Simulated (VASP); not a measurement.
# H-terminated Si(111): relaxation, ionisation energy and affinity, part 3 of 3

Where do the bulk band edges lie against the vacuum outside H-terminated Si(111)?

VASP 6.6.1, plane waves and PAW; the level of theory is named at each step.

So far, gap on the k-mesh (eV): step 3 (band edges of the bulk) 0.614.

### 5. Potential and states of the slab

Level of this step: PBE; plane waves and PAW (Si, H) (VASP).

A static run writes the electrostatic potential without exchange and correlation (LVHAR), which is flat in the vacuum and gives the level to count from. The dipole correction cancels the field that unlike faces would set up across the vacuum.

Contents of INCAR:

```
SYSTEM = Si8H
PREC = Normal
ENCUT = 320
EDIFF = 1E-06
NELM = 120
ISMEAR = 0
SIGMA = 0.03
LREAL = Auto
ALGO = Fast
GGA = PE
NBANDS = 51
LORBIT = 11
LWAVE = .FALSE.
LCHARG = .TRUE.
KPAR = 4
IDIPOL = 3
LDIPOL = .TRUE.
DIPOL = 0.5 0.5 0.5
LVHAR = .TRUE.
LVACPOTAV = .TRUE.
NEDOS = 1500
```

Contents of POSCAR:

```
Si8H
1.0
    3.8669468309      0.0000000000      0.0000000000
    1.9334734154      3.3488741906      0.0000000000
    0.0000000000      0.0000000000     41.8307792788
Si H
16 2
Direct
    0.3333333300      0.3333333300      0.2270927694
    0.6666666700      0.6666666700      0.2452663657
    0.6666666700      0.6666666700      0.3018093845
    0.0000000000      0.0000000000      0.3207535786
    0.0000000000      0.0000000000      0.3773146722
    0.3333333300      0.3333333300      0.3962319028
    0.3333333300      0.3333333300      0.4529001713
    0.6666666700      0.6666666700      0.4717687324
    0.6666666700      0.6666666700      0.5282312676
    0.0000000000      0.0000000000      0.5470998287
    0.0000000000      0.0000000000      0.6037680972
    0.3333333300      0.3333333300      0.6226853278
    0.3333333300      0.3333333300      0.6792464214
    0.6666666700      0.6666666700      0.6981906155
    0.6666666700      0.6666666700      0.7547336343
    0.0000000000      0.0000000000      0.7729072306
    0.3333333300      0.3333333300      0.1910895329
    0.0000000000      0.0000000000      0.8089104671
```

Contents of KPOINTS:

```
Automatic mesh
0
Gamma
9 9 1
0 0 0
```

Contents of KPOINTS_OPT:

```
Line mode
14
Line-mode
Reciprocal
  0.00000000   0.00000000   0.00000000 GAMMA
  0.00000000  -0.50000000   0.00000000 M

  0.00000000  -0.50000000   0.00000000 M
  0.33333333  -0.33333333   0.00000000 K

  0.33333333  -0.33333333   0.00000000 K
  0.00000000   0.00000000   0.00000000 GAMMA
```

The projector-augmented-wave data sets are Si and H (PBE family, release 64).

Command:

```bash
$ mpirun -np 4 vasp_std
```

The log of the run:

```text
[... set-up lines as in an earlier step ...]
 entering main loop
       N       E                     dE             d eps       ncg     rms          rms(c)
DAV:   1     0.173671551227E+03    0.17367E+03   -0.17869E+04  1224   0.687E+02
DAV:   2    -0.779030522230E+02   -0.25157E+03   -0.23739E+03  1646   0.149E+02
DAV:   3    -0.946792527708E+02   -0.16776E+02   -0.16487E+02  1461   0.372E+01
DAV:   4    -0.952917498399E+02   -0.61250E+00   -0.60996E+00  1880   0.812E+00
DAV:   5    -0.953081886698E+02   -0.16439E-01   -0.16429E-01  1669   0.130E+00    0.145E+01
RMM:   6    -0.939826343746E+02    0.13256E+01   -0.63173E-01  1281   0.212E+00    0.873E+00
RMM:   7    -0.933550880212E+02    0.62755E+00   -0.17216E+00  1380   0.365E+00    0.698E-01
RMM:   8    -0.933552593709E+02   -0.17135E-03   -0.14872E-01  1485   0.124E+00    0.275E-01
RMM:   9    -0.933570363794E+02   -0.17770E-02   -0.35599E-02  1678   0.583E-01    0.273E-01
RMM:  10    -0.933576100711E+02   -0.57369E-03   -0.73481E-03  1812   0.266E-01    0.317E-01
RMM:  11    -0.933565989415E+02    0.10111E-02   -0.23707E-03  1462   0.138E-01    0.404E-01
RMM:  12    -0.933562963537E+02    0.30259E-03   -0.86281E-04  1577   0.824E-02    0.755E-01
RMM:  13    -0.933587559359E+02   -0.24596E-02   -0.10581E-02  1979   0.250E-01    0.127E+00
RMM:  14    -0.933580431215E+02    0.71281E-03   -0.57365E-04  1446   0.705E-02    0.950E-01
RMM:  15    -0.933575323045E+02    0.51082E-03   -0.58811E-04  1472   0.563E-02    0.620E-01
RMM:  16    -0.933577972153E+02   -0.26491E-03   -0.56600E-05  1533   0.219E-02    0.654E-01
RMM:  17    -0.933578506964E+02   -0.53481E-04   -0.16766E-03  2055   0.835E-02    0.134E-01
RMM:  18    -0.933578657573E+02   -0.15061E-04   -0.24118E-05  1530   0.181E-02    0.155E-01
RMM:  19    -0.933579847550E+02   -0.11900E-03   -0.69369E-06  1452   0.994E-03    0.116E-01
RMM:  20    -0.933582310179E+02   -0.24626E-03   -0.19621E-04  2097   0.304E-02    0.814E-02
RMM:  21    -0.933582562304E+02   -0.25213E-04   -0.60836E-06  1467   0.791E-03    0.442E-02
RMM:  22    -0.933582768993E+02   -0.20669E-04   -0.72477E-06  1466   0.711E-03    0.149E-03
RMM:  23    -0.933582941930E+02   -0.17294E-04   -0.68236E-07  1060   0.251E-03    0.124E-03
RMM:  24    -0.933583047608E+02   -0.10568E-04   -0.57763E-07  1107   0.169E-03    0.309E-03
RMM:  25    -0.933583105712E+02   -0.58103E-05   -0.38047E-07   962   0.141E-03    0.813E-04
RMM:  26    -0.933583144509E+02   -0.38798E-05   -0.58665E-08   598   0.806E-04    0.161E-03
RMM:  27    -0.933583181263E+02   -0.36754E-05   -0.12396E-07   692   0.896E-04    0.560E-04
RMM:  28    -0.933583192580E+02   -0.11318E-05   -0.36812E-08   519   0.724E-04    0.603E-04
RMM:  29    -0.933583196886E+02   -0.43056E-06   -0.16501E-08   430   0.707E-04
 -----------------------------------------------------------------------------
|                                                                             |
|           W    W    AA    RRRRR   N    N  II  N    N   GGGG   !!!           |
|           W    W   A  A   R    R  NN   N  II  NN   N  G    G  !!!           |
|           W    W  A    A  R    R  N N  N  II  N N  N  G       !!!           |
|           W WW W  AAAAAA  RRRRR   N  N N  II  N  N N  G  GGG   !            |
|           WW  WW  A    A  R   R   N   NN  II  N   NN  G    G                |
|           W    W  A    A  R    R  N    N  II  N    N   GGGG   !!!           |
|                                                                             |
|     Did not find any points to average over, which means that no vacuum     |
|     field-free region was found. Please increase the size of  your cell     |
|     in the dimension of the dipole correction to obtain accurate            |
|     workfunction values.                                                    |
|                                                                             |
 -----------------------------------------------------------------------------

   1 F= -.93358320E+02 E0= -.93358320E+02  d E =-.571670E-11
 Start KPOINTS_OPT (optional k-point list driver)
k-point batch [1-12\42]
       N       E                     dE             ncg
DAV:   1     0.891239889988E+03   -0.57111E+04     1240
DAV:   2    -0.210298072861E+04   -0.29942E+04     1586
DAV:   3    -0.235342642518E+04   -0.25045E+03     1552
DAV:   4    -0.236338783971E+04   -0.99614E+01     1816
DAV:   5    -0.236364755871E+04   -0.25972E+00     1688
DAV:   6    -0.236366113772E+04   -0.13579E-01     1936
DAV:   7    -0.236366145067E+04   -0.31295E-03     1712
DAV:   8    -0.236366146448E+04   -0.13812E-04     1600
DAV:   9    -0.236366146513E+04   -0.64647E-06     1192
[...]
k-point batch [37-42\42]
       N       E                     dE             ncg
DAV:   1     0.793144980284E+04   -0.28306E+03      612
DAV:   2     0.637100709299E+04   -0.15604E+04      782
DAV:   3     0.622263817669E+04   -0.14837E+03      808
DAV:   4     0.621566996560E+04   -0.69682E+01      960
DAV:   5     0.621550624572E+04   -0.16372E+00      912
DAV:   6     0.621550090601E+04   -0.53397E-02      992
DAV:   7     0.621550074481E+04   -0.16119E-03      920
DAV:   8     0.621550073731E+04   -0.75027E-05      856
DAV:   9     0.621550073683E+04   -0.48388E-06      672
```

Wall time 74 s (4 MPI ranks of AMD EPYC 9R45, shared host); peak memory 1.4 GiB; 3.2 min of CPU time.

From OUTCAR (step 5):

```text
   NELECT =      66.0000    total number of electrons

 dipolmoment           0.000000      0.000000      0.000000 electrons x Angstroem

 E-fermi :   1.6915

 k-point     1 :       0.0000    0.0000    0.0000
  band No.  band energies     occupation
    ...
     29       1.2426      2.00000
     30       1.4244      2.00000
     31       1.4244      2.00000
     32       1.5639      2.00000
     33       1.5639      2.00000
     34       3.1046      0.00000
     35       3.1785      0.00000
     36       3.2927      0.00000
     37       3.4616      0.00000
     38       3.6634      0.00000
    ...

  Total       -0.3428554     -0.3428554     -0.5356845      0.0000000      0.0000000     -0.0000000
  in kB       -1.0140481     -1.0140481     -1.5843702      0.0000000      0.0000000     -0.0000000
  external PRESSURE =      -1.2041554 kB  Pullay stress =       0.0000000 kB

 POSITION                                       TOTAL-FORCE (eV/Angst)
 -----------------------------------------------------------------------------------
      1.93347      1.11629      9.49947         0.000000      0.000000      0.008503
      3.86695      2.23258     10.25968        -0.000000     -0.000000      0.009969
      3.86695      2.23258     12.62492         0.000000      0.000000      0.028153
      0.00000      0.00000     13.41737        -0.000000      0.000000      0.010871
      0.00000      0.00000     15.78337         0.000000      0.000000      0.001864
      1.93347      1.11629     16.57469         0.000000      0.000000      0.004929
      1.93347      1.11629     18.94517        -0.000000      0.000000     -0.014008
      3.86695      2.23258     19.73445         0.000000     -0.000000     -0.010614
      3.86695      2.23258     22.09633        -0.000000      0.000000      0.010614
      0.00000      0.00000     22.88561         0.000000     -0.000000      0.014008
      0.00000      0.00000     25.25609         0.000000     -0.000000     -0.004929
      1.93347      1.11629     26.04741        -0.000000     -0.000000     -0.001864
      1.93347      1.11629     28.41341         0.000000     -0.000000     -0.010871
      3.86695      2.23258     29.20586        -0.000000     -0.000000     -0.028153
      3.86695      2.23258     31.57110         0.000000      0.000000     -0.009969
      0.00000      0.00000     32.33131        -0.000000     -0.000000     -0.008503
      1.93347      1.11629      7.99342         0.000000      0.000000      0.005666
      0.00000      0.00000     33.83736        -0.000000      0.000000     -0.005666
 -----------------------------------------------------------------------------------
    total drift:                                0.000000      0.000000      0.000008

  FREE ENERGIE OF THE ION-ELECTRON SYSTEM (eV)
  ---------------------------------------------------
  free  energy   TOTEN  =       -93.3583196886 eV

  energy  without entropy=      -93.3583196886  energy(sigma->0) =      -93.35831969

 vacuum level on the upper side and lower side of the slab         6.261         6.261

[... 8 parts as in an earlier step ...]

[... 9 further parts left out ...]
```

Numbers from this step:

* electronic cycles: 29
* free energy (TOTEN): -93.3583 eV
* Fermi energy: 1.692 eV
* least gap on mesh and path: 0.7809 eV
* least direct gap on mesh and path: 1.541 eV
* vacuum levels: 6.261, 6.261 eV
* ionisation potentials of the upper and lower face: 4.697, 4.697 eV
* electron affinities of the upper and lower face: 3.916, 3.916 eV

Electronic bands along the path, in eV, zero at the valence-band top; v1 is the highest filled band, c1 the lowest empty one:

```csv
point,v4,v3,v2,v1,c1,c2,c3,c4
Γ,-0.14,-0.14,0.00,0.00,1.54,1.61,1.73,1.90
0.46 of the way,-1.02,-0.78,-0.77,-0.60,1.38,1.59,1.73,1.93
M,-1.64,-1.38,-1.36,-1.20,0.83,0.93,1.05,1.16
0.54 of the way,-2.33,-1.99,-1.70,-1.61,1.27,1.87,2.36,2.40
K,-2.33,-2.15,-2.15,-2.11,1.84,1.84,1.89,2.40
0.46 of the way,-1.97,-1.75,-1.20,-0.77,2.08,2.09,2.53,2.55
Γ,-0.14,-0.14,0.00,0.00,1.54,1.61,1.73,1.90
```

Of the projections kept (Si, H), the largest for each band there; the rest of the weight can lie on other orbitals:

```csv
point,v4,v3,v2,v1,c1,c2,c3,c4
Γ,Si 1.00,Si 1.00,Si 1.00,Si 1.00,Si 1.00,Si 0.99,Si 0.99,Si 0.99
M,Si 1.00,Si 1.00,Si 0.98,Si 1.00,Si 1.00,Si 1.00,Si 0.98,Si 1.00
K,Si 1.00,Si 0.99,Si 0.99,Si 1.00,Si 0.97,Si 0.97,Si 1.00,Si 0.93
Γ,Si 1.00,Si 1.00,Si 1.00,Si 1.00,Si 1.00,Si 0.99,Si 0.99,Si 0.99
```

The planar average of the electrostatic potential oscillates, so the rows of the table below give means over windows of 3.16 Å about each position, cut where the curve ends. Its maxima inside the range that stand out by 2 % of the span (Å: eV): 11.4: 1.97, 14.6: 2.01, 17.8: 2.02, 20.9: 1.99, 24.1: 2.02, 27.2: 2.01, 30.4: 1.97. Its minima: 9.9: -13.6, 13.1: -13.1, 16.2: -13.1, 19.4: -13.2, 22.4: -13.2, 25.6: -13.1, 28.8: -13.1, 31.9: -13.6.

Zero at the Fermi level. Planar average of the electrostatic potential against height; means over each step:

```csv
height (Å),planar average of the electrostatic potential (eV)
1.58,4.57
4.74,4.57
7.90,1.23
11.06,-5.82
14.22,-5.70
17.38,-5.68
20.54,-5.74
23.70,-5.69
26.86,-5.70
30.02,-5.74
33.18,-2.91
36.34,4.55
39.50,4.57
```

Density of states in the PAW spheres, an atom over height of the layer and energy from the Fermi level.

Ten even steps from '_' (0.000 states/eV) to '@' (0.333 states/eV), each cell a mean:
```
____________________________________
____________________________________
______........................______
__::::..::::::::::::::::::::..::::__
__==++++********++++********++++==__
__**##**####################**##**__
..**@@@@##%%##**####**##%%##@@@@**..
..##@@@@%%##%%@@%%%%@@%%##%%@@@@##..
..**%%%%####################%%%%**..
::####%%%%%%############%%%%%%####::
==**++==++++++++++++++++++++==++**==
++@@##--==++++++++++++++++==--##@@++
**##++++++================++++++##**
______::::____........____::::______
......::::----::::::::----::::......
__....::..::::..::::..::::..::....__
::--------::::========::::--------::
..--++========--------========++--..
::**@@%%%%################%%%%@@**::
..--==--++================++--==--..
__::....::..::::::::::::..::....::__
..==..::....__........__....::..==..
```
Columns: height of the layer (Å) from 8 to 33.8 (not evenly spaced); rows upwards: energy from the Fermi level (eV) from -7.9 to 0.5.

Electrostatic potential energy in the ca plane at fractional y = 0.000, with atoms of Si and H within 0.2 Å of it. With pseudopotentials it is smooth inside the atoms' cores, unlike the true potential.

Ten even steps from '0' (-54 eV) to '9' (6 eV), each cell a mean:
```
99999999999999999999999999999999830017861004
99999999999999999999999999999999874368985347
99999999999999999999999999999999988889998888
99999999999999999999999988899999989999999998
99999999999999999999999888889999889999999998
99999999999999999999999888889999889999999998
99999999999999999999999999999999998999999989
99999999999999999999999999999999987788987778
99999999999999999999999999999999851037872016
99999999999999999999999999999999820006850002
```
Columns run along c (16.0 Å, from fractional 0.02 to 0.40 of the cell; values clipped at the 3rd and 97th percentile), rows up along a (3.9 Å). Atoms in or near the plane, at fractional coordinates: Si at (0.32, 0.00), Si at (0.38, 0.00).

Valence density in the ca plane at fractional y = 0.000, with atoms of Si and H within 0.2 Å of it. It is the smooth field of the valence electrons, not physical close to the nuclei.

Ten even steps from '0' (-0.07 e/Å³) to '9' (0.55 e/Å³), each cell a mean:
```
11111111111111111111111111111112564269996246
11111111111111111111111222221123578766566787
11111111111111111111112234432223467643334676
11111111111111111111123467643223455432223455
11111111111111111111223589864333444321112344
11111111111111111111223579853323444322122344
11111111111111111111112355542223456532223565
11111111111111111111111233322123478754445786
11111111111111111111111122211112576567776567
11111111111111111111111111111112551059995026
```
Columns run along c (16.0 Å, from fractional 0.02 to 0.40 of the cell), rows up along a (3.9 Å). Atoms in or near the plane, at fractional coordinates: Si at (0.32, 0.00), Si at (0.38, 0.00).

The map of layer states is cut here 0.5 eV above the Fermi level, so it leaves out the states above that.

The vacuum level lies 4.70 eV above the highest filled level at the upper face; both faces agree, as the slab has next to no dipole.

The program found no field-free point at its default tolerance, but its printed level agrees with the flat part of the planar average.

### 6. Lining up bulk and slab

This step: band edges against the vacuum, PBE; plane waves and PAW (VASP 6.6.1).

Derived from the runs above.

Numbers from this step:

| Item | Value |
| --- | --- |
| ionisation energy | 4.650 eV |
| offset spread | 0.003800 eV |
| bulk gap | 0.6138 eV |
| slab gap | 0.7809 eV |
| electron affinity | 4.036 eV |

The averaged core potentials of the four middle atoms lie -4.006 eV from those of the bulk run. The bulk valence top (5.617 eV), moved by that offset, is taken from the upper vacuum level (6.261 eV).

### 7. What came out

- ionisation energy: 4.65 eV
- electron affinity: 4.04 eV

What this shows: The bulk valence-band top lies 4.65 eV below the vacuum of H-terminated Si(111), and the conduction-band bottom 4.04 eV. The slab's least gap is 0.78 eV, against 0.61 eV in the bulk. Confinement widens it, surface states can narrow it, and the two gaps need not lie at the same wave vector; the faces' own affinities count to the slab's lowest empty state. The offsets of the four middle atoms spread by 0.00 eV; a shift common to all four would not show in it. The bulk edges are read on a mesh, so a band minimum between its points makes the gap too large and the affinity too small. One thickness was run. Semilocal band edges put the valence top too high and the gap too small.

Computed beside measured:

```
                         quantity  measured              PBE
           lattice constant a (Å)     5.431   5.469 (+0.7 %)
band gap (gap on the k-mesh) (eV)      1.12  0.61 (-0.51 eV)
```

Measured values from pmc:9142567 (2022) and pmc:6179974 (2018).

Verdict: The lattice constant a is off by +0.7 %: good agreement. The band gap is off by -0.51 eV. Local and semilocal functionals usually give gaps below the measured ones. The computed gap is read on a k-mesh, which can miss the band edges. An optical gap can lie under the band gap by the exciton's binding. Zero-point and thermal motion shift the measured gap. The grades are ours: good and fair within 0.7 and 1.5 % for the lattice constant a. For lattice constants the calculation has a static lattice, without zero-point motion or thermal expansion. As a rule both would widen the computed cell, so the excess over experiment is if anything larger than shown.

[Lines on the potential files, build, host, timing and source positions are cut from VASP's logs without a mark.]

[Logs are printed without paths, hosts, clocks, repeated set-up lines and the standing remarks that a program may print on its own settings, such as how far it seeks lower states.]

[Hosts, paths, dates, database ids (printed as entryN), source tags and the programs' standing remarks are cut or masked in the printed files.]

[Runs that stopped without an error message from VASP are left out.]

[In band tables of VASP the shares of atoms and orbitals are scaled to a sum of 1 inside the atoms' spheres.]
